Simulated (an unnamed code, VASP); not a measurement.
**MoS2: VASP beside the unnamed code**

Wanted: the spread between two codes on one cell, functional and k mesh. The cell is taken from a series of runs on this material, whose earlier steps may have relaxed, scaled, displaced or heated it; both programs get it as it stands.

Method: plane waves, with VASP 6.6.1 beside it; LDA, in the unnamed code.

## (1) Starting point

It takes space group P-3m1 (No. 164, trigonal). Conventional cell: a = 3.143 Å, b = 3.143 Å, c = 5.770 Å, α = 90.00°, β = 90.00°, γ = 120.00°. Nearest to Mo lie 6 S at 2.40 Å. Nearest to S lie 3 Mo at 2.40 Å. Farther neighbours and most contacts between anions are not listed.

## (2) the unnamed code: zone-centre phonons, LDA

The unnamed code runs on its default PAW (the set named soft_2) files.

Second derivatives magnify differences that forces hide, and they need a tight electronic threshold.

Input file input.yaml:

```yaml
crystal:
  lattice:
    - [3.1428017866, 0.0, 0.0]
    - [-1.5714008933, 2.7217461862, 0.0]
    - [0.0, 0.0, 5.7700523942]
  atoms:
    - { symbol: Mo, position: [0.0, 0.0, 0.5] }
    - { symbol: S, position: [0.3333333333, 0.6666666667, 0.2286457167] }
    - { symbol: S, position: [0.6666666667, 0.3333333333, 0.7713542833] }
kpoints:
  mp_grid: { grid: [15, 15, 8] }
hamiltonian:
  xc: lda
scf:
  occupations: { method: methfessel_paxton, width: 0.2 }
output:
  eigenvalues: true
phonons:
  method: dfpt
```

Run with:

```sh
dft run input.yaml --threads 8 --pin off --max-ram 16384MiB --backend cpu --events-out ev --progress --plain --runs-dir out
```

Numbers of over 12 decimals in the logs are rounded to 6 here.

Log:

```text
Engine: dft, aarch64-unknown-linux-gnu
Pseudopotentials: kind: paw
Pseudopotential: Mo, paw, valence charge 14, recommended cutoff 420 eV (normal), Mo.paw
Pseudopotential: S, paw, valence charge 6, recommended cutoff 420 eV (normal), S.paw
Functional definition: SPW92
  exchange = slater_x
  correlation = pw_c
Crystal: 3 atoms, lattice volume = 49.357 Å³
Basis set: ecut = 420 eV, 931 PW (Γ), exchange–correlation on 48×48×80 points (8 copies of the dense FFT grid, shifted against one another)
Bands: 17, of which v1, the nominal top of the filled ones, is band 13 counted from 1 (12 counted from 0)
Symmetry: 12 space group operations
k-points: 488 of 1800 (irreducible under 2 space group operations, time reversal used)
Non-local potential: Mo, projectors of the file, l = 0: 3, l = 1: 2, l = 2: 2, l = 3: 1
Non-local potential: S, projectors of the file, l = 0: 2, l = 1: 2, l = 2: 2
PAW form: soft (Blöchl's): semilocal exchange-correlation on the pseudo side does not see the compensation charge
PAW frozen core: Mo, regenerated for the run's functional, and the local potential with it (the file was generated under x = pbe(κ = 0.804, μ = 0.219515), c = pbe(β = 0.066725))
PAW frozen core: S, regenerated for the run's functional, and the local potential with it (the file was generated under x = pbe(κ = 0.804, μ = 0.219515), c = pbe(β = 0.066725))
PAW one-centre angular grid: Mo, 590 points (default); XC on 64 Gauss nodes
PAW one-centre angular grid: S, 110 points (default); XC on 64 Gauss nodes
Initial density: superposition of atomic densities (neutral atoms: chi_scale 0, normalization atom), corrected by the library's trained network
Initial wavefunctions: pseudopotential atomic-orbital guess
Functional: x = slater, c = lda
SCF iter   1: F=—  HF=-6584.070370 eV  |F-HF|=—  |Δ(HF+E_count)|=         —  Δρ=6.52e-3  dr2=9.62e-3  ethr=1.77e-3  ⟨swp⟩=5.0  Hψ=43442  notcnv=0
preconditioner: auto → Kerker (q_TF=auto, 2.452 Å⁻¹)  [metal: Δε(μ)=0.013 eV  Ē_g=8.123 eV  σ=0.200 eV  W_gap=0.05  n_scr=10 (ndim 8)  ℏωp=22.4 eV  f_vac=0.002  D(μ)=1.20/eV (n_scr^D=2)]
SCF iter   2: F=—  HF=-6584.069273 eV  |F-HF|=—  |Δ(HF+E_count)|=   1.10e-3  S|Δr|=    0.00e0  Δρ=3.73e-3  dr2=3.74e-3  ethr=3.70e-5  ⟨swp⟩=1.4  Hψ=12864  notcnv=0
SCF iter   3: F=—  HF=-6584.068534 eV  |F-HF|=—  |Δ(HF+E_count)|=   7.39e-4  S|Δr|=    0.00e0  Δρ=4.93e-4  dr2=1.82e-4  ethr=1.44e-5  ⟨swp⟩=2.5  Hψ=13716  notcnv=0
SCF iter   4: F=—  HF=-6584.068502 eV  |F-HF|=—  |Δ(HF+E_count)|=   3.15e-5  S|Δr|=    0.00e0  Δρ=1.57e-4  dr2=3.16e-5  ethr=7.00e-7  ⟨swp⟩=2.3  Hψ=12723  notcnv=0
SCF iter   5: F=—  HF=-6584.068497 eV  |F-HF|=—  |Δ(HF+E_count)|=   5.43e-6  S|Δr|=    0.00e0  Δρ=4.54e-5  dr2=3.92e-6  ethr=1.22e-7  ⟨swp⟩=2.0  Hψ=11433  notcnv=0
SCF iter   6: F=—  HF=-6584.068497 eV  |F-HF|=—  |Δ(HF+E_count)|=   2.81e-7  S|Δr|=    0.00e0  Δρ=1.37e-5  dr2=2.68e-7  ethr=1.51e-8  ⟨swp⟩=2.2  Hψ=11402  notcnv=0
SCF iter   7: F=—  HF=-6584.068498 eV  |F-HF|=—  |Δ(HF+E_count)|=   5.44e-7  S|Δr|=    0.00e0  Δρ=3.14e-6  dr2=6.26e-9  ethr=1.03e-9  ⟨swp⟩=2.2  Hψ=10264  notcnv=0
SCF iter   8: F=—  HF=-6584.068498 eV  |F-HF|=—  |Δ(HF+E_count)|=  1.30e-10  S|Δr|=    0.00e0  Δρ=8.15e-7  dr2=5.93e-10  ethr=2.41e-11  ⟨swp⟩=2.2  Hψ=12764  notcnv=0
SCF iter   9: F=—  HF=-6584.068498 eV  |F-HF|=—  |Δ(HF+E_count)|=  7.37e-11  S|Δr|=    0.00e0  Δρ=2.04e-7  dr2=3.74e-11  ethr=2.28e-12  ⟨swp⟩=1.6  Hψ=10319  notcnv=0
SCF iter  10: F=-6584.068498 eV  HF=-6584.068498 eV  |F-HF|=2.73e-12  |Δ(HF+E_count)|=  4.55e-12  S|Δr|=    0.00e0  Δρ=2.27e-8  dr2=4.07e-13  ethr=1.00e-12  ⟨swp⟩=5.8  Hψ=35102  notcnv=0
SCF 1 converged in 10 iterations: F = -6584.068498 eV  dr2 = 4.07e-13
  greatest PAW one-centre occupation: 0.999 electrons in one spin orbital (limit 2), on the Mo atom at site 0 (counted from 0), in its partial waves of l = 0
DFPT response loops at Γ: preconditioner auto → Kerker (q_TF=auto, 2.452 Å⁻¹) (partly filled bands, converged f_vac=0.000); β = 1.00, the filter's whole step (`scf.mixing.beta` (0.50) is not read by the response loops under this deck's `scf.mixing.preconditioner`; to damp them name `kerker` or `kerker_dos`, under which they read `scf.mixing.beta`, and type it under 1.00, their step now; both keys bind the ground state too); Broyden in place of MSR1
SCF converged after 10 iterations
Stability not checked: this state was not tested for a lower state beside it, because cold or Methfessel-Paxton smearing, or corrected tetrahedra, fill the levels in a way that the test cannot read (fill_not_monotonic; see scf.lower_state_search)
Free energy (F): -6584.068498 eV
Harris-Foulkes:  -6584.068498 eV  (|F-HF|=2.73e-12)
Internal energy: -6584.069058 eV  (E = F + TS)
E sigma→0 (E₀):  -6584.068638 eV
Entropy (-TS):   0.000561 eV (0.187 meV/atom)
Fermi energy:    12.292587 eV
--- Per-component energies (eV) ---
  E_band       = -125.937966
  E_kinetic    = 659.126167
  E_local      = -1705.301012  (includes V_loc(G=0)·N_el)
  E_nonlocal   = 206.807221
  E_hartree    = 638.966465
  E_xc         = -376.572983
  E_vxc        = -406.253189  (∫ρ·V_xc dr)
  E_paw        = -4226.914998  (= ΣΔE_a)
  E_vpaw       = -158.250088  (= ΣTr[D̂ρ^β])
  E_aug_tail   = 0.000026  (compensation charges beyond the density's cutoff)
  E_ewald      = -1780.959155
  E_core_change = 0.779211  (= ΣΔE_core)
  E_smearing   = 0.000561  (= −TS)
  E_closure    = 0.000000  (closes the sum)
  Σ components = -6584.068498   (vs F -6584.068498, Δ=0.00e0)
--- Band table (eV; the first three rows and the last of 488) ---
  k-point 0: bands = [... 9 lower, 10.7082, 11.1081, 11.3429, 11.3429, 12.2094, 12.2094, 15.3316, 15.3316]
  k-point 1: bands = [... 9 lower, 10.0663, 11.3393, 11.3393, 11.6086, 12.1698, 12.1698, 15.4073, 15.4073]
  k-point 2: bands = [... 9 lower, 9.1893, 11.3307, 11.3307, 12.0789, 12.0789, 12.0848, 15.5893, 15.5893]
  k-point 487: bands = [... 9 lower, 7.8840, 8.2248, 9.4217, 11.7926, 13.1033, 14.0098, 14.4485, 16.3950]
--- Phonons (Γ-DFPT): 4 representative perturbations + reference, on 488 of 1800 k-points (Σ response iterations 12) ---
  k mesh reduced under 2 symmetry operations, with k and −k counted as one. Each operation leaves every solved perturbation unchanged. A smaller set is not used because it would not reduce the number of displacements times k-points to solve
  ASR residual: 1.278e-5 → 0.000e0 eV/Å²; symmetrization residual: 1.210e-5 eV/Å²
  ASR residual per site (eV/Å²): 4.40e-6 1.28e-5 1.28e-5
  Γ frequencies (cm⁻¹): 0.00 0.00 0.00 221.23 221.23 272.32 272.32 382.40 400.64
  non-analytic LO–TO correction: not included (Born effective charges unavailable; polar crystals: no LO–TO splitting at Γ)
```

It took 44 s on 8 threads of Arm Neoverse N1, shared host; peak memory 1.4 GiB.

(Part 1 of 2 ends here.)

[Lines on the potential files, build, host, timing and source positions are cut from VASP's logs without a mark.]

[Logs are printed without paths, hosts, clocks, repeated set-up lines and the standing remarks that a program may print on its own settings, such as how far it seeks lower states.]

[Hosts, paths, dates, database ids (printed as entryN), source tags and the programs' standing remarks are cut or masked in the printed files.]

[VASP runs that did not converge can be left out without a line of their own.]
